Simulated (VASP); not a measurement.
Wanted: the native input for a VASP 6.6.1 run.

- Task: single point
- Functional: PBE
- Potentials or basis: VASP PAW PBE potentials, release 64 (Si)
- Cutoff: 900 eV
- k mesh: 8 × 8 × 8
- Occupations: gaussian, width 0.02 eV
- Spin: no spin polarisation
- Further INCAR settings: ADDGRID = False; ALGO = Normal; EDIFF = 1e-08; NBANDS = 8

The structure of Si lies in POSCAR:

```
Si
1.0
    2.6205428149      0.0000000000      0.0000000000
   -1.3102714075      2.2694566494      0.0000000000
    0.0000000000      0.0000000000      2.4663543900
Si
1
Direct
    0.0000000000      0.0000000000      0.0000000000
```

This isn't the form of Si at room conditions, which is diamond.

These files were run (other wordings do the same):

INCAR

```
SYSTEM = Si
ADDGRID  = .FALSE.      
ALGO     = Normal         ! electronic algorithm
EDIFF    = 1E-8           ! SCF threshold, eV
ENCUT    = 900            ! plane-wave cutoff, eV
GGA      = PE             ! functional
ISIF     = 2              ! what is computed and relaxed
ISMEAR   = 0              ! smearing method
LASPH    = .TRUE.         ! aspherical terms in the spheres
LCHARG   = .FALSE.        ! write CHGCAR
LREAL    = .FALSE.        ! projectors in reciprocal space
LWAVE    = .FALSE.        ! write WAVECAR
NBANDS   = 8              ! bands
NELM     = 100            ! most SCF steps
PREC     = Accurate       ! precision mode
SIGMA    = 0.02           ! smearing width, eV
```

KPOINTS

```
k-points
0
G
  8 8 8
  0 0 0
```

Potentials or basis: VASP PAW PBE potentials, release 64 (Si).

Run with:

```console
$ cat potpaw_PBE.64/Si/POTCAR > POTCAR
$ mpirun -np 1 vasp_std > vasp.out
```

Results of the run:

The pressure is 3.7 GPa and the band gap on the k mesh is none (metal or under the smearing width).

Wall time 9.9 s on 1 thread of Intel(R) Xeon(R) Platinum 8488C (Sapphire Rapids) (shared host), peak memory 0.14 GiB.
